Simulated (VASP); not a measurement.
# LaTe (Pm-3m) in VASP: a series of runs, part 2 of 2

VASP 6.6.1.

### Step 3. Relaxation of cell and atoms, r2SCAN, target pressure 10 GPa, at which the enthalpy is minimised

This run uses another cell than the first one, of 30.49 Å³/atom, 1.125 times its volume.

POSCAR reads:

```
LaTe
1.0
    3.9360920000      0.0000000000      0.0000000000
    0.0000000000      3.9360920000      0.0000000000
    0.0000000000      0.0000000000      3.9360920000
La Te
1 1
Direct
    0.0000000000      0.0000000000      0.0000000000
    0.5000000000      0.5000000000      0.5000000000
```

INCAR.step1 reads:

```
PREC     = Accurate       # precision mode
ENCUT    = 600            # plane-wave cutoff, eV
ISMEAR   = 1              # smearing method
SIGMA    = 0.1            # smearing width, eV
LREAL    = False          # projectors in reciprocal space
LASPH    = True           # aspherical terms in the spheres
NELM     = 100            # most SCF steps
GGA      = PE             # functional
ALGO     = Normal         # electronic algorithm
EDIFF    = 1E-4           # SCF threshold, eV
LWAVE    = True           # write WAVECAR
LCHARG   = False          # write CHGCAR
```

INCAR.step2 reads:

```
PREC     = Accurate       # precision mode
ENCUT    = 600            # plane-wave cutoff, eV
EDIFF    = 1E-7           # SCF threshold, eV
ISMEAR   = 1              # smearing method
SIGMA    = 0.1            # smearing width, eV
LREAL    = False          # projectors in reciprocal space
LASPH    = True           # aspherical terms in the spheres
NELM     = 100            # most SCF steps
ALGO     = Normal         # electronic algorithm
ISIF     = 3              # what is computed and relaxed
LWAVE    = False          # write WAVECAR
LCHARG   = False          # write CHGCAR
METAGGA  = R2SCAN         # meta-GGA
LMIXTAU  = True         
IBRION   = 2              # ionic algorithm
NSW      = 80             # ionic steps
EDIFFG   = -0.02          # ionic threshold
PSTRESS  = 100.0        
ISTART   = 1
```

KPOINTS reads:

```
Automatic mesh
0
Gamma
  6 6 6
```

Potentials or basis: VASP PAW PBE potentials, release 64 (La, Te).

On the command line:

```console
cat potpaw_PBE.64/La/POTCAR potpaw_PBE.64/Te/POTCAR > POTCAR
cp INCAR.step1 INCAR
mpirun -np 1 vasp_std > vasp.out
cp INCAR.step2 INCAR
mpirun -np 1 vasp_std > vasp.out
```

OUTCAR:

```text
PREC = Accurate
   ENCUT = 600
   EDIFF = 1E-7
   ISMEAR = 1
   LREAL = False
   LASPH = True
   NELM = 100
   ISIF = 3
   METAGGA = R2SCAN
   IBRION = 2
   NSW = 80
   EDIFFG = -0.02
   PSTRESS = 100.0
   ISTART = 1

 ion  position               nearest neighbor table
   1  0.000  0.000  0.000-   2 3.41   2 3.41   2 3.41   2 3.41   2 3.41   2 3.41   2 3.41   2 3.41

   2  0.500  0.500  0.500-   1 3.41   1 3.41   1 3.41   1 3.41   1 3.41   1 3.41   1 3.41   1 3.41

  LATTYP: Found a simple cubic cell.
 ALAT       =     3.9360920000

  Lattice vectors:

 A1 = (   3.9360920000,   0.0000000000,   0.0000000000)
 A2 = (   0.0000000000,   3.9360920000,   0.0000000000)
 A3 = (   0.0000000000,   0.0000000000,   3.9360920000)

Analysis of symmetry for initial positions (statically):
=====================================================================
 Subroutine PRICEL returns:
 Original cell was already a primitive cell.

 Routine SETGRP: Setting up the symmetry group for a
 simple cubic supercell.

 Subroutine GETGRP returns: Found 48 space group operations
 (whereof 48 operations were pure point group operations)
 out of a pool of 48 trial point group operations.

The static configuration has the point symmetry O_h .

Analysis of symmetry for dynamics (positions and initial velocities):
=====================================================================
 Subroutine PRICEL returns:
 Original cell was already a primitive cell.

 Routine SETGRP: Setting up the symmetry group for a
 simple cubic supercell.

 Subroutine GETGRP returns: Found 48 space group operations
 (whereof 48 operations were pure point group operations)
 out of a pool of 48 trial point group operations.

The dynamic configuration has the point symmetry O_h .

 Subroutine INISYM returns: Found 48 space group operations
 (whereof 48 operations are pure point group operations),
 and found     1 'primitive' translations

----------------------------------------------------------------------------------------

                                     Primitive cell

  volume of cell :      60.9812

  direct lattice vectors                    reciprocal lattice vectors
     3.936092000  0.000000000  0.000000000     0.254059102  0.000000000  0.000000000
     0.000000000  3.936092000  0.000000000     0.000000000  0.254059102  0.000000000
     0.000000000  0.000000000  3.936092000     0.000000000  0.000000000  0.254059102

  length of vectors
     3.936092000  3.936092000  3.936092000     0.254059102  0.254059102  0.254059102

  position of ions in fractional coordinates (direct lattice)
     0.000000000  0.000000000  0.000000000
     0.500000000  0.500000000  0.500000000

  ion indices of the primitive-cell ions
   primitive index   ion index
                 1           1
                 2           2

----------------------------------------------------------------------------------------

 KPOINTS: Automatic mesh

Automatic generation of k-mesh.
 Grid dimensions read from file:
 generate k-points for:    6    6    6

 Generating k-lattice:

  Cartesian coordinates                     Fractional coordinates (reciprocal lattice)
     0.042343184  0.000000000  0.000000000     0.166666667  0.000000000  0.000000000
     0.000000000  0.042343184  0.000000000     0.000000000  0.166666667  0.000000000
     0.000000000  0.000000000  0.042343184     0.000000000  0.000000000  0.166666667

  Length of vectors
     0.042343184  0.042343184  0.042343184

  Shift w.r.t. Gamma in fractional coordinates (k-lattice)
     0.000000000  0.000000000  0.000000000

 Subroutine IBZKPT returns following result:
 ===========================================

 Found     20 irreducible k-points:

 Following reciprocal coordinates:
            Coordinates               Weight
  0.000000  0.000000  0.000000      1.000000
  0.166667  0.000000  0.000000      6.000000
  0.333333  0.000000  0.000000      6.000000
  0.500000  0.000000  0.000000      3.000000
  0.166667  0.166667  0.000000     12.000000
  0.333333  0.166667  0.000000     24.000000
[... 12 lines left out ...]
  0.500000  0.500000  0.333333      6.000000
  0.500000  0.500000  0.500000      1.000000
   k-points           NKPTS =     20   k-points in BZ     NKDIM =     20   number of bands    NBANDS=     12
   number of dos      NEDOS =    301   number of ions     NIONS =      2
   total plane-waves  NPLWV =  32768
   dimension x,y,z NGX =    32 NGY =   32 NGZ =   32
   dimension x,y,z NGXF=    64 NGYF=   64 NGZF=   64
   ions per type =               1   1
   NGX,Y,Z   is equivalent  to a cutoff of  13.52, 13.52, 13.52 a.u.
   NGXF,Y,Z  is equivalent  to a cutoff of  27.03, 27.03, 27.03 a.u.
 SYSTEM =  unknown system
   PREC   = accura    normal or accurate (medium, high low for compatibility)
   ISTART =      1    job   : 0-new  1-cont  2-samecut
   ICHARG =      0    charge: 1-file 2-atom 10-const
   ISPIN  =      1    spin polarized calculation?
   LNONCOLLINEAR =      F non collinear calculations
   LSORBIT =      F    spin-orbit coupling
   LASPH  =      T    aspherical Exc in radial PAW
   ENCUT  =  600.0 eV  44.10 Ry    6.64 a.u.   7.86  7.86  7.86*2*pi/ulx,y,z
   NELM   =    100;   NELMIN=  2; NELMDL=  0     # of ELM steps
   EDIFF  = 0.1E-06   stopping-criterion for ELM
   LREAL  =      F    real-space projection
   EDIFFG = -.2E-01   stopping-criterion for IOM
   NSW    =     80    number of steps for IOM
   IBRION =      2    ionic relax: 0-MD 1-quasi-New 2-CG
   NFREE  =      1    steps in history (QN), initial steepest desc. (CG)
   ISIF   =      3    stress and relaxation
   ISYM   =      2    0-nonsym 1-usesym 2-fastsym
   POTIM  = 0.5000    time-step for ionic-motion
   TEBEG  =    0.0;   TEEND  =   0.0 temperature during run
   PSTRESS=  100.0 pullay stress
   NELECT =      17.0000    total number of electrons
   NUPDOWN=      -1.0000    fix difference up-down
   EMIN   =  10.00;   EMAX   =-10.00  energy-range for DOS
   EFERMI =   0.00;   METHOD = LEGACY
   ISMEAR =     1;   SIGMA  =   0.10  broadening in eV -4-tet -1-fermi 0-gaus
   EFERMI_NEDOS =   21; number of points for ismear=-14 and -15
   IALGO  =     38    algorithm
   IMIX   =      4    mixing-type and parameters
     AMIX     =   0.40;   BMIX     =  1.00
     AMIX_MAG =   1.60;   BMIX_MAG =  1.00
  volume/ion in A,a.u.               =      30.49       205.76
  Fermi-wavevector in a.u.,A,eV,Ry     =   1.069447  2.020962 15.561210  1.143717
  Thomas-Fermi vector in A             =   2.205127
   LORBIT       =      0    0 simple, 1 ext, 2 COOP (PROOUT), +10 PAW based schemes
   METAGGA = R2SCAN    functional components
   LHFCALC =     F    Hartree Fock is set to
   AEXX    =    0.0000 exact exchange contribution
   IVDW    =     0    specifies the selected vdW correction
   LEPSILON=     F    determine dielectric tensor
   LRPA    =     F    only Hartree local field effects (RPA)
 conjugate gradient relaxation of ions
 non-spin polarized calculation
 Methfessel and Paxton  Order N= 1 SIGMA  =   0.10
  energy-cutoff  :      600.00
  volume of cell :       60.98
 maximum number of plane-waves:      2054
 NGX is ok and might be reduce to    32
   NGX = 15   NGY = 15   NGZ = 15

--------------------------------------- Ionic step        1  -------------------------------------------

 number of electron      17.0000000 magnetization

 Free energy of the ion-electron system (eV)
  ---------------------------------------------------
  ext. energy  EPLUGINS =         0.00000000
  ---------------------------------------------------
  free energy    TOTEN  =       -58.48913229 eV

  energy without entropy =      -58.49020701  energy(sigma->0) =      -58.48949053

 E-fermi :   9.3795     XC(G=0): -10.5239

 val. band max:        9.2372627026   @ k =   0.3333   0.3333   0.0000
 cond. band min:       9.4262767879   @ k =   0.3333   0.1667   0.1667
 fundamental gap:      0.1890140853
 Fermi energy:         9.3794583604

 k-point     1 :       0.0000    0.0000    0.0000
  band No.  band energies     occupation
      1     -25.3297      2.00000
      2      -8.4181      2.00000
      3      -8.4181      2.00000
      4      -8.4181      2.00000
      5      -3.5767      2.00000
      6       7.4856      2.00000
      7       7.4856      2.00000
      8       7.4856      2.00000
      9       8.0074      2.00000
     10       8.0074      2.00000
     11      10.9228     -0.00000
     12      10.9228     -0.00000
[... 394 lines left out ...]
  enthalpy is  TOTEN    =       -54.9045354137 eV   P V=        3.3959637575

--------------------------------------- Ionic step        4  -------------------------------------------

 number of electron      16.9999998 magnetization

 Free energy of the ion-electron system (eV)
  ---------------------------------------------------
  ext. energy  EPLUGINS =         0.00000000
  ---------------------------------------------------
  free energy    TOTEN  =       -58.28833522 eV

  energy without entropy =      -58.28944413  energy(sigma->0) =      -58.28870486

 E-fermi :  10.7541     XC(G=0): -11.1082

 val. band max:       10.6843971035   @ k =   0.5000   0.5000   0.1667
 cond. band min:      10.7907730755   @ k =   0.3333   0.1667   0.1667
 fundamental gap:      0.1063759720
 Fermi energy:        10.7540642701

 k-point     1 :       0.0000    0.0000    0.0000
  band No.  band energies     occupation
      1     -23.6195      2.00000
      2      -6.6905      2.00000
      3      -6.6905      2.00000
      4      -6.6905      2.00000
      5      -2.6053      2.00000
      6       9.0121      2.00000
      7       9.0121      2.00000
      8       9.0121      2.00000
      9       9.1090      2.00000
     10       9.1090      2.00000
     11      12.6768     -0.00000
     12      12.6768     -0.00000
[... 312 lines left out ...]
  FREE ENERGIE OF THE ION-ELECTRON SYSTEM (eV)
  ---------------------------------------------------
  free  energy   TOTEN  =       -58.2883352225 eV

  energy  without entropy=      -58.2894441304  energy(sigma->0) =      -58.28870486

  enthalpy is  TOTEN    =       -54.9048525566 eV   P V=        3.3834826659

 reached required accuracy - stopping structural energy minimisation
```

It took 2.8 min on 1 thread of AMD EPYC 9R45 (Zen 5), shared host; peak memory 0.19 GiB.

Results:

| Property | Result |
| --- | --- |
| Free energy | -58.2883 eV |
| Relaxed volume | 27.10 Å³/atom |
| Relaxed cell | a = 3.785 Å, b = 3.785 Å, c = 3.785 Å, α = 90.00°, β = 90.00°, γ = 90.00° |
| Space group after relaxing (to 0.05 Å) | Pm-3m (No. 221) |
| Energy change on relaxing (the enthalpy is what falls) | +100.4 meV/atom |
| Ionic steps | 4 |
| Pressure after relaxing | 9.9 GPa |
| Band gap on the k mesh | none (metal or under the smearing width) |

The path:
```
step  energy change (eV)  largest force (eV/Å)  pressure (GPa)  volume (Å³)
   1              0.0000                0.0000            0.50        60.98
   2              1.1343                0.0000           30.63        46.37
   3              0.1886                0.0000            9.57        54.41
   4              0.2008                0.0000            9.94        54.21
```

Final structure:
```xyz
2
Lattice="3.7846 0.0000 0.0000 0.0000 3.7846 0.0000 0.0000 0.0000 3.7846" Properties=species:S:1:pos:R:3 pbc="T T T"
La    0.0000    0.0000    0.0000
Te    1.8923    1.8923    1.8923
```

Levels at points of the mesh, in eV from the Fermi level:
| k point | band 6 | band 7 | band 8 | band 9 | band 10 | band 11 | band 12 |
| --- | --- | --- | --- | --- | --- | --- | --- |
| (0.00, 0.00, 0.00) | -1.74 | -1.74 | -1.74 | -1.65 | -1.65 | 1.92 | 1.92 |
| (0.50, 0.00, 0.00) | -6.21 | -2.76 | -2.76 | -0.64 | 1.15 | 1.79 | 1.92 |
| (0.50, 0.50, 0.00) | -4.15 | -4.15 | -1.41 | -0.89 | 1.32 | 1.32 | 1.84 |
| (0.50, 0.50, 0.50) | -5.91 | -5.91 | -5.91 | 1.95 | 1.95 | 1.95 | 2.28 |

Caveat: the cell is relaxed towards a set pressure, so the enthalpy falls and the energy may rise; the PAW data sets were made with another functional, which shifts forces and pressure a little.
